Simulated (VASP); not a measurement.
# BaZr (R-3m) in VASP: notebook

Runs on BaZr. Level: PBEsol. Tasks: single point.

Program: VASP 6.6.1. These are calculated values, not measurements. Logs are shortened: lines on timing, memory, paths and dates and some standing lists are left out, and cuts for length are marked.

**1. The cell of the first run**

Symmetry: R-3m, No. 166, trigonal system. The conventional cell has a = 3.416 Å, b = 3.416 Å, c = 18.480 Å, α = 90.00°, β = 90.00°, γ = 120.00°. Ba (site symmetry -3m) is surrounded by 6 Ba at 3.42 Å and 6 Zr at 3.66 Å. Zr (site symmetry -3m) is surrounded by 6 Zr at 3.42 Å and 6 Ba at 3.66 Å.

The cell comes from a database or a generator and needn't be the stable form of this composition.

**2. Single point, PBEsol (Mg replaced by Ba, lengths x 1.141, strained and moved within the space group)**

File INCAR:

```
  PREC = Accurate
  ENCUT = 520
  EDIFF = 1E-6
  ISMEAR = 0
  SIGMA = 0.1
  LREAL = F
  LASPH = T
  NELM = 100
  ALGO = Normal
  ISIF = 2
  LWAVE = F
  LCHARG = T
  GGA = PS
  LELF = T
  LVHAR = T
  NBANDS = 18
```

File KPOINTS:

```
Automatic mesh
0
Gamma
  15 15 15
```

File POSCAR:

```
BaZr
1.0
    1.7080619193      0.9861500089      6.1600782928
   -1.7080619193      0.9861500089      6.1600782928
    0.0000000000     -1.9723000178      6.1600782928
Ba Zr
1 1
Direct
    0.0000000000      0.0000000000      0.0000000000
    0.5000000000      0.5000000000      0.5000000000
```

Potentials or basis: VASP PAW PBE potentials, release 64 (Ba_sv, Zr_sv).

The run is started by

```bash
$ cat potpaw_PBE.64/Ba_sv/POTCAR potpaw_PBE.64/Zr_sv/POTCAR > POTCAR
$ mpirun -np 1 vasp_std > vasp.out
```

OUTCAR:

```text
PREC = Accurate
   ENCUT = 520
   EDIFF = 1E-6
   ISMEAR = 0
   LREAL = F
   LASPH = T
   NELM = 100
   ISIF = 2
   GGA = PS

 ion  position               nearest neighbor table
   1  0.000  0.000  0.000-   2 3.66   2 3.66   2 3.66   2 3.66   2 3.66   2 3.66
   2  0.500  0.500  0.500-   1 3.66   1 3.66   1 3.66   1 3.66   1 3.66   1 3.66

  LATTYP: Found a trigonal (rhomboedric) cell.
 ALAT       =     6.4681165677
 COS(alpha) =     0.8605297626

  Lattice vectors:

 A1 = (   1.7080619193,   0.9861500089,   6.1600782928)
 A2 = (  -1.7080619193,   0.9861500089,   6.1600782928)
 A3 = (   0.0000000000,  -1.9723000178,   6.1600782928)

Analysis of symmetry for initial positions (statically):
=====================================================================
 Subroutine PRICEL returns:
 Original cell was already a primitive cell.

 Routine SETGRP: Setting up the symmetry group for a
 trigonal (rhombohedral) supercell.

 Subroutine GETGRP returns: Found 12 space group operations
 (whereof 12 operations were pure point group operations)
 out of a pool of 12 trial point group operations.

The static configuration has the point symmetry D_3d.

Analysis of symmetry for dynamics (positions and initial velocities):
=====================================================================
 Subroutine PRICEL returns:
 Original cell was already a primitive cell.

 Routine SETGRP: Setting up the symmetry group for a
 trigonal (rhombohedral) supercell.

 Subroutine GETGRP returns: Found 12 space group operations
 (whereof 12 operations were pure point group operations)
 out of a pool of 12 trial point group operations.

The dynamic configuration has the point symmetry D_3d.

 Subroutine INISYM returns: Found 12 space group operations
 (whereof 12 operations are pure point group operations),
 and found     1 'primitive' translations

----------------------------------------------------------------------------------------

                                     Primitive cell

  volume of cell :      62.2564

  direct lattice vectors                    reciprocal lattice vectors
     1.708061919  0.986150009  6.160078293     0.292729435  0.169007418  0.054111866
[... 81 lines left out ...]
   LNONCOLLINEAR =      F non collinear calculations
   LSORBIT =      F    spin-orbit coupling
   LASPH  =      T    aspherical Exc in radial PAW
   ENCUT  =  520.0 eV  38.22 Ry    6.18 a.u.  12.03 12.03 12.03*2*pi/ulx,y,z
   NELM   =    100;   NELMIN=  2; NELMDL= -5     # of ELM steps
   EDIFF  = 0.1E-05   stopping-criterion for ELM
   LREAL  =      F    real-space projection
   EDIFFG = 0.1E-04   stopping-criterion for IOM
   NSW    =      0    number of steps for IOM
   IBRION =     -1    ionic relax: 0-MD 1-quasi-New 2-CG
   NFREE  =      0    steps in history (QN), initial steepest desc. (CG)
   ISIF   =      2    stress and relaxation
   ISYM   =      2    0-nonsym 1-usesym 2-fastsym
   POTIM  = 0.5000    time-step for ionic-motion
   TEBEG  =    0.0;   TEEND  =   0.0 temperature during run
   PSTRESS=    0.0 pullay stress
   NELECT =      22.0000    total number of electrons
   NUPDOWN=      -1.0000    fix difference up-down
   EMIN   =  10.00;   EMAX   =-10.00  energy-range for DOS
   EFERMI =   0.00;   METHOD = LEGACY
   ISMEAR =     0;   SIGMA  =   0.10  broadening in eV -4-tet -1-fermi 0-gaus
   EFERMI_NEDOS =   21; number of points for ismear=-14 and -15
   IALGO  =     38    algorithm
   IMIX   =      4    mixing-type and parameters
     AMIX     =   0.40;   BMIX     =  1.00
     AMIX_MAG =   1.60;   BMIX_MAG =  1.00
  volume/ion in A,a.u.               =      31.13       210.06
  Fermi-wavevector in a.u.,A,eV,Ry     =   1.157411  2.187190 18.226375  1.339601
  Thomas-Fermi vector in A             =   2.294023
   LORBIT       =      0    0 simple, 1 ext, 2 COOP (PROOUT), +10 PAW based schemes
   GGA     = PS    functional components
   LHFCALC =     F    Hartree Fock is set to
   AEXX    =    0.0000 exact exchange contribution
   IVDW    =     0    specifies the selected vdW correction
   LEPSILON=     F    determine dielectric tensor
   LRPA    =     F    only Hartree local field effects (RPA)
 non-spin polarized calculation
 Gauss-broadening in eV      SIGMA  =   0.10
  energy-cutoff  :      520.00
  volume of cell :       62.26
 maximum number of plane-waves:      1705
   NGX = 25   NGY = 25   NGZ = 25

 number of electron      22.0000000 magnetization

 Free energy of the ion-electron system (eV)
  ---------------------------------------------------
  ext. energy  EPLUGINS =         0.00000000
  ---------------------------------------------------
  free energy    TOTEN  =        -9.82694067 eV

  energy without entropy =       -9.81064328  energy(sigma->0) =       -9.81879197

 E-fermi :   5.3407     XC(G=0): -10.0505

 val. band max:        5.3402195340   @ k =  -0.3333   0.1333   0.0000
 cond. band min:       5.3421817162   @ k =  -0.1333   0.4000   0.0667
 fundamental gap:      0.0019621822
 Fermi energy:         5.3407098244

 k-point     1 :       0.0000    0.0000    0.0000
  band No.  band energies     occupation
      1     -43.7612      2.00000
      2     -22.9664      2.00000
      3     -21.8442      2.00000
      4     -21.5456      2.00000
      5     -21.5456      2.00000
      6      -8.1546      2.00000
[... 481 lines left out ...]
      5     -21.5737      2.00000
      6      -8.0031      2.00000
[... 10 lines left out ...]
     17       8.4189      0.00000
     18       9.8943      0.00000

 [... further k-points ...]

------------------------ aborting loop because EDIFF is reached ----------------------------------------

  FORCE on cell =-STRESS in cart. coord.  units (eV):
  Direction    XX          YY          ZZ          XY          YZ          ZX
  --------------------------------------------------------------------------------------
  -------------------------------------------------------------------------------------
  Total        0.0523479      0.0523479     -0.5983804      0.0000000      0.0000000      0.0000000
  in kB        1.3471809      1.3471809    -15.3994012      0.0000000      0.0000000      0.0000000
  external PRESSURE =      -4.2350131 kB  Pullay stress =       0.0000000 kB

 VOLUME and BASIS-vectors are now :
 -----------------------------------------------------------------------------
  energy-cutoff  :      520.00
  volume of cell :       62.26
      direct lattice vectors                 reciprocal lattice vectors
     1.708061919  0.986150009  6.160078293     0.292729435  0.169007418  0.054111866
    -1.708061919  0.986150009  6.160078293    -0.292729435  0.169007418  0.054111866
     0.000000000 -1.972300018  6.160078293     0.000000000 -0.338014836  0.054111866

 POSITION                                       TOTAL-FORCE (eV/Angst)
 -----------------------------------------------------------------------------------
      0.00000      0.00000      0.00000         0.000000     -0.000000      0.000000
      0.00000      0.00000      9.24012         0.000000      0.000000     -0.000000
 -----------------------------------------------------------------------------------
    total drift:                                0.000000      0.000000     -0.000000

  FREE ENERGIE OF THE ION-ELECTRON SYSTEM (eV)
  ---------------------------------------------------
  free  energy   TOTEN  =        -9.8269406704 eV

  energy  without entropy=       -9.8106432777  energy(sigma->0) =       -9.81879197
```

stdout:

```text
POSCAR found type information on POSCAR BaZr
 POSCAR found :  2 types and       2 ions
 scaLAPACK will be used
 -----------------------------------------------------------------------------
|                                                                             |
|                                                                             |
|     You enforced a specific xc type in the INCAR file but a different       |
|     I HOPE YOU KNOW WHAT YOU ARE DOING!                                     |
|                                                                             |
 -----------------------------------------------------------------------------

 LDA part: xc-table for (Slater+PW92), standard interpolation
 POSCAR, INCAR and KPOINTS ok, starting setup
 FFT: planning ... GRIDC
 FFT: planning ... GRID_SOFT
 FFT: planning ... GRID
 WAVECAR not read
 entering main loop
```

Wall time 5.9 min (1 thread of Intel Xeon 6975P-C (Granite Rapids), shared host); peak memory 0.62 GiB.

What came out:

* Free energy: -9.8269 eV
* Pressure: -0.4 GPa
* Band gap on the k mesh: none (metal or under the smearing width)

Stress tensor (GPa, compression positive):
```
 0.13  0.00  0.00
 0.00  0.13  0.00
 0.00  0.00 -1.54
```

Levels at points of the mesh, in eV from the Fermi level:
| k point | band 7 | band 8 | band 9 | band 10 | band 11 | band 12 | band 13 | band 14 | band 15 | band 16 |
| --- | --- | --- | --- | --- | --- | --- | --- | --- | --- | --- |
| (0.00, 0.00, 0.00) | -11.90 | -11.90 | -4.25 | -1.29 | 0.83 | 0.97 | 0.97 | 1.97 | 2.06 | 2.06 |

Caveat: the PAW data sets were made with another functional, which shifts forces and pressure a little. The run has no spin-orbit coupling, so splittings on Ba are missing.

**3. Single point, PBEsol (Mg replaced by Ba, lengths x 1.141, strained and moved within the space group)**

File INCAR:

```
SYSTEM = BaZr
PREC = Accurate ; ENCUT = 520
EDIFF = 1E-6 ; ISMEAR = 0
SIGMA = 0.1 ; LREAL = .FALSE.
LASPH = .TRUE. ; NELM = 100
ALGO = Normal ; ISIF = 2
LWAVE = .FALSE. ; LCHARG = .FALSE.
GGA = PS ; NBANDS = 18
```

File KPOINTS:

```
Automatic mesh
0
G
  6 6 6
  0 0 0
```

POSCAR is that of step 2.

Potentials or basis: VASP PAW PBE potentials, release 64 (Ba_sv, Zr_sv).

The run is started by

```bash
$ cat potpaw_PBE.64/Ba_sv/POTCAR potpaw_PBE.64/Zr_sv/POTCAR > POTCAR
$ mpirun -np 1 vasp_std > vasp.out
```

It took 35 s on 1 thread of Intel Xeon 6975P-C (Granite Rapids), shared host; peak memory 0.33 GiB.

Results (log left out):

```
Free energy            : -9.8315 eV
Pressure               : -0.8 GPa
Band gap on the k mesh : none (metal or under the smearing width)
```

Stress tensor (GPa, compression positive):
```
-0.22  0.00  0.00
 0.00 -0.22  0.00
 0.00  0.00 -1.82
```

Levels at points of the mesh, in eV from the Fermi level:
```
           k point  band 9  band 10  band 11  band 12  band 13  band 14
(0.00, 0.00, 0.00)   -4.28    -1.33     0.78     0.96     0.96     1.93
(0.50, 0.00, 0.00)   -1.63    -1.08    -0.81    -0.38     0.95     1.05
(0.50, 0.50, 0.00)   -2.43    -1.71    -1.47     0.57     1.47     1.48
(0.50, 0.50, 0.50)   -3.33    -1.40     0.42     0.43     1.04     1.04
```

Caveat: the PAW data sets were made with another functional, which shifts forces and pressure a little.
